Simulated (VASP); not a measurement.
# Nb5As4Pd4 (I4/m) in VASP: further runs, part 2 of 2

VASP 6.6.1. The steps go on from the part before.

**3. Single point, r2SCAN**

This run uses another cell than the first one, of 17.15 Å³/atom.

Contents of POSCAR:

```
Nb5As4Pd4
1.0
   -5.3764112700      5.3764112700      1.9287308900
    5.3764112700     -5.3764112700      1.9287308900
    5.3764112700      5.3764112700     -1.9287308900
Nb As Pd
5 4 4
Direct
    0.3840595713      0.3148921835      0.6989517549
    0.3148921835      0.6159404287      0.9308326122
    0.6159404287      0.6851078165      0.3010482451
    0.6851078165      0.3840595713      0.0691673878
    0.0000000000      0.0000000000      0.0000000000
    0.2444965569      0.0646572160      0.3091537728
    0.0646572160      0.7555034431      0.8201606591
    0.7555034431      0.9353427840      0.6908462272
    0.9353427840      0.2444965569      0.1798393409
    0.1134986111      0.4006545052      0.5141531163
    0.4006545052      0.8865013889      0.2871558941
    0.8865013889      0.5993454948      0.4858468837
    0.5993454948      0.1134986111      0.7128441059
```

Contents of INCAR.step1:

```
SYSTEM = Nb5As4Pd4
ALGO = Normal
EDIFF = 1E-5
ENCUT = 550
GGA = PE
GGA_COMPAT = .FALSE.
ISMEAR = -1
KPAR = 4
LASPH = .TRUE.
LCHARG = .FALSE.
LREAL = .FALSE.
LWAVE = .TRUE.
NBANDS = 74
NELM = 120
PREC = Accurate
SIGMA = 0.1
```

Contents of INCAR.step2:

```
SYSTEM = Nb5As4Pd4
ALGO = Normal
EDIFF = 1E-6
ENCUT = 550
GGA_COMPAT = .FALSE.
ISIF = 2
ISMEAR = -1
ISTART = 1
KPAR = 4
LASPH = .TRUE.
LCHARG = .FALSE.
LMIXTAU = .TRUE.
LREAL = .FALSE.
LWAVE = .FALSE.
METAGGA = R2SCAN
NBANDS = 74
NELM = 120
PREC = Accurate
SIGMA = 0.1
```

Contents of KPOINTS:

```
k-points
0
G
  6 6 6
  0 0 0
```

Potentials or basis: VASP PAW PBE potentials, release 64 (Nb_sv, As, Pd).

The run is started by

```bash
$ cat potpaw_PBE.64/Nb_sv/POTCAR potpaw_PBE.64/As/POTCAR potpaw_PBE.64/Pd/POTCAR > POTCAR
$ cp INCAR.step1 INCAR
$ mpirun -np 4 vasp_std > vasp.out
$ cp INCAR.step2 INCAR
$ mpirun -np 4 vasp_std > vasp.out
```

OUTCAR:

```text
SYSTEM = Nb5As4Pd4
   EDIFF = 1E-6
   ENCUT = 550
   ISIF = 2
   ISMEAR = -1
   ISTART = 1
   LASPH = .TRUE.
   LREAL = .FALSE.
   METAGGA = R2SCAN
   NELM = 120
   PREC = Accurate

 ion  position               nearest neighbor table
   1  0.384  0.315  0.699-   8 2.70   8 2.70   7 2.81   7 2.81  12 3.02  12 3.02   5 3.04   5 3.04
                            10 3.05  13 3.17
   2  0.315  0.616  0.931-   9 2.70   9 2.70   8 2.81   8 2.81  13 3.02  13 3.02   5 3.04   5 3.04
                            11 3.05  10 3.17
   3  0.616  0.685  0.301-   6 2.70   6 2.70   9 2.81   9 2.81  10 3.02  10 3.02   5 3.04   5 3.04
                            12 3.05  11 3.17
   4  0.685  0.384  0.069-   7 2.70   7 2.70   6 2.81   6 2.81  11 3.02  11 3.02   5 3.04   5 3.04
                            13 3.05  12 3.17
   5  0.000  0.000  0.000-   6 2.72   8 2.72   7 2.72   9 2.72   1 3.04   3 3.04   3 3.04   1 3.04
                             2 3.04   4 3.04   2 3.04   4 3.04
   6  0.244  0.065  0.309-  12 2.49  12 2.49  11 2.55   3 2.70   3 2.70   5 2.72   4 2.81   4 2.81
[... 7 lines left out ...]
  10  0.113  0.401  0.514-   8 2.49   8 2.49   9 2.55  13 3.00  11 3.00  13 3.00  11 3.00   3 3.02
                             3 3.02   1 3.05   2 3.17  12 3.24
  11  0.401  0.887  0.287-   9 2.49   9 2.49   6 2.55  12 3.00  10 3.00  12 3.00  10 3.00   4 3.02
                             4 3.02   2 3.05   3 3.17  13 3.24
  12  0.887  0.599  0.486-   6 2.49   6 2.49   7 2.55  11 3.00  13 3.00  11 3.00  13 3.00   1 3.02
                             1 3.02   3 3.05   4 3.17  10 3.24
  13  0.599  0.113  0.713-   7 2.49   7 2.49   8 2.55  10 3.00  10 3.00  12 3.00  12 3.00   2 3.02
                             2 3.02   4 3.05   1 3.17  11 3.24

  LATTYP: Found a body centered tetragonal cell.
 ALAT       =    10.7528225400
 C/A-ratio  =     0.3587394627

  Lattice vectors:

 A1 = (  -5.3764112700,   5.3764112700,   1.9287308900)
 A2 = (   5.3764112700,  -5.3764112700,   1.9287308900)
 A3 = (   5.3764112700,   5.3764112700,  -1.9287308900)

Analysis of symmetry for initial positions (statically):
=====================================================================
 Subroutine PRICEL returns:
 Original cell was already a primitive cell.

 Routine SETGRP: Setting up the symmetry group for a
 body centered tetragonal supercell.

 Subroutine GETGRP returns: Found  8 space group operations
 (whereof  8 operations were pure point group operations)
 out of a pool of 16 trial point group operations.

The static configuration has the point symmetry C_4h.

Analysis of symmetry for dynamics (positions and initial velocities):
=====================================================================
 Subroutine PRICEL returns:
 Original cell was already a primitive cell.

 Routine SETGRP: Setting up the symmetry group for a
 body centered tetragonal supercell.

 Subroutine GETGRP returns: Found  8 space group operations
 (whereof  8 operations were pure point group operations)
 out of a pool of 16 trial point group operations.

The dynamic configuration has the point symmetry C_4h.

 Subroutine INISYM returns: Found  8 space group operations
 (whereof  8 operations are pure point group operations),
 and found     1 'primitive' translations

----------------------------------------------------------------------------------------

                                     Primitive cell

[... 95 lines left out ...]
   number of dos      NEDOS =    301   number of ions     NIONS =     13
   total plane-waves  NPLWV = 216000
   dimension x,y,z NGX =    60 NGY =   60 NGZ =   60
   dimension x,y,z NGXF=   120 NGYF=  120 NGZF=  120
   ions per type =               5   4   4
   NGX,Y,Z   is equivalent  to a cutoff of  12.72, 12.72, 12.72 a.u.
   NGXF,Y,Z  is equivalent  to a cutoff of  25.43, 25.43, 25.43 a.u.
 SYSTEM =  Nb5As4Pd4
   PREC   = accura    normal or accurate (medium, high low for compatibility)
   ISTART =      1    job   : 0-new  1-cont  2-samecut
   ICHARG =      0    charge: 1-file 2-atom 10-const
   ISPIN  =      1    spin polarized calculation?
   LNONCOLLINEAR =      F non collinear calculations
   LSORBIT =      F    spin-orbit coupling
   LASPH  =      T    aspherical Exc in radial PAW
   ENCUT  =  550.0 eV  40.42 Ry    6.36 a.u.  15.00 15.00 15.00*2*pi/ulx,y,z
   NELM   =    120;   NELMIN=  2; NELMDL=  0     # of ELM steps
   EDIFF  = 0.1E-05   stopping-criterion for ELM
   LREAL  =      F    real-space projection
   EDIFFG = 0.1E-04   stopping-criterion for IOM
   NSW    =      0    number of steps for IOM
   IBRION =     -1    ionic relax: 0-MD 1-quasi-New 2-CG
   NFREE  =      0    steps in history (QN), initial steepest desc. (CG)
   ISIF   =      2    stress and relaxation
   ISYM   =      2    0-nonsym 1-usesym 2-fastsym
   POTIM  = 0.5000    time-step for ionic-motion
   TEBEG  =    0.0;   TEEND  =   0.0 temperature during run
   PSTRESS=    0.0 pullay stress
   NELECT =     125.0000    total number of electrons
   NUPDOWN=      -1.0000    fix difference up-down
   EMIN   =  10.00;   EMAX   =-10.00  energy-range for DOS
   EFERMI =   0.00;   METHOD = LEGACY
   ISMEAR =    -1;   SIGMA  =   0.10  broadening in eV -4-tet -1-fermi 0-gaus
   EFERMI_NEDOS =   21; number of points for ismear=-14 and -15
   IALGO  =     38    algorithm
   IMIX   =      4    mixing-type and parameters
     AMIX     =   0.40;   BMIX     =  1.00
     AMIX_MAG =   1.60;   BMIX_MAG =  1.00
  volume/ion in A,a.u.               =      17.15       115.76
  Fermi-wavevector in a.u.,A,eV,Ry     =   1.349810  2.550771 24.789638  1.821987
  Thomas-Fermi vector in A             =   2.477366
   LORBIT       =      0    0 simple, 1 ext, 2 COOP (PROOUT), +10 PAW based schemes
   METAGGA = R2SCAN    functional components
   LHFCALC =     F    Hartree Fock is set to
   AEXX    =    0.0000 exact exchange contribution
   IVDW    =     0    specifies the selected vdW correction
   LEPSILON=     F    determine dielectric tensor
   LRPA    =     F    only Hartree local field effects (RPA)
 non-spin polarized calculation
  energy-cutoff  :      550.00
  volume of cell :      223.01
 maximum number of plane-waves:      6565
   NGX = 29   NGY = 29   NGZ = 29

 number of electron     125.0000008 magnetization

 Free energy of the ion-electron system (eV)
  ---------------------------------------------------
  ext. energy  EPLUGINS =         0.00000000
  ---------------------------------------------------
  free energy    TOTEN  =      -281.96702123 eV

  energy without entropy =     -281.77771457  energy(sigma->0) =     -281.87236790

 E-fermi :   9.9634     XC(G=0): -12.9924

 val. band max:        9.9630455328   @ k =   0.5000   0.5000   0.3333
 cond. band min:       9.9803460372   @ k =   0.3333   0.3333   0.0000
 fundamental gap:      0.0173005044
 Fermi energy:         9.9633762389

 k-point     1 :       0.0000    0.0000    0.0000
  band No.  band energies     occupation
      1     -47.5217      2.00000
      2     -47.5030      2.00000
      3     -47.5030      2.00000
      4     -47.4970      2.00000
      5     -46.9281      2.00000
      6     -22.9998      2.00000
[... 1837 lines left out ...]
     73      12.1754      0.00000
     74      12.3620      0.00000

 [... further k-points ...]
[... 5 lines left out ...]
  --------------------------------------------------------------------------------------
  -------------------------------------------------------------------------------------
  Total      -11.7873167    -11.7873167    -13.3076166     -0.0000005      0.0000000      0.0000000
  in kB      -84.6854777    -84.6854777    -95.6080077     -0.0000033      0.0000000      0.0000000
  external PRESSURE =     -88.3263210 kB  Pullay stress =       0.0000000 kB

 VOLUME and BASIS-vectors are now :
 -----------------------------------------------------------------------------
  energy-cutoff  :      550.00
  volume of cell :      223.01
      direct lattice vectors                 reciprocal lattice vectors
    -5.376411270  5.376411270  1.928730890     0.000000000  0.092998838  0.259237825
     5.376411270 -5.376411270  1.928730890     0.092998838  0.000000000  0.259237825
     5.376411270  5.376411270 -1.928730890     0.092998838  0.092998838  0.000000000

 POSITION                                       TOTAL-FORCE (eV/Angst)
 -----------------------------------------------------------------------------------
      3.38598      4.12972     -0.00000         0.002657      0.000049     -0.000000
      6.62310      3.38598      0.00000        -0.000049      0.002657      0.000000
      1.99043      1.24669      1.92873        -0.002657     -0.000049      0.000000
     -1.24669      1.99043      1.92873         0.000049     -0.002657     -0.000000
      0.00000      0.00000      0.00000        -0.000000      0.000000      0.000000
      0.69525      2.62903      0.00000        -0.001185     -0.009584      0.000000
      8.12379      0.69525      0.00000         0.009584     -0.001185      0.000000
      4.68116      2.74738      1.92873         0.001185      0.009584     -0.000000
     -2.74738      4.68116      1.92873        -0.009584      0.001185     -0.000000
      4.30817      1.22043      0.00000        -0.002391      0.005564      0.000000
      4.15598     -1.06824      1.92873        -0.005564     -0.002391     -0.000000
      1.06824      4.15598      1.92873         0.002391     -0.005564     -0.000000
      1.22043      6.44466      0.00000         0.005564      0.002391      0.000000
 -----------------------------------------------------------------------------------
    total drift:                                0.000000      0.000000      0.000000

  FREE ENERGIE OF THE ION-ELECTRON SYSTEM (eV)
  ---------------------------------------------------
  free  energy   TOTEN  =      -281.9670212254 eV

  energy  without entropy=     -281.7777145721  energy(sigma->0) =     -281.87236790
```

Wall time 44 min (4 MPI ranks of Oxide Virtual Turin-like, shared host); peak memory 0.88 GiB.

What came out:

```yaml
Free_energy: -281.9670 eV
Pressure: -8.8 GPa
Largest_force: 0.010 eV/Å
Band_gap_on_the_k_mesh: zero (an odd number of electrons rules out a gap without spin polarisation)
```

Forces on the atoms (eV/Å):
```
Nb   0.003  0.000  0.000
Nb   0.000  0.003  0.000
Nb  -0.003  0.000  0.000
Nb   0.000 -0.003  0.000
Nb   0.000  0.000  0.000
As  -0.001 -0.010  0.000
As   0.010 -0.001  0.000
As   0.001  0.010  0.000
As  -0.010  0.001  0.000
Pd  -0.002  0.006  0.000
Pd  -0.006 -0.002  0.000
Pd   0.002 -0.006  0.000
Pd   0.006  0.002  0.000
```

Stress tensor (GPa, compression positive):
```
-8.47  0.00  0.00
 0.00 -8.47  0.00
 0.00  0.00 -9.56
```

Caveat: the cell stands under tension; the PAW data sets were made with another functional, which shifts forces and pressure a little.
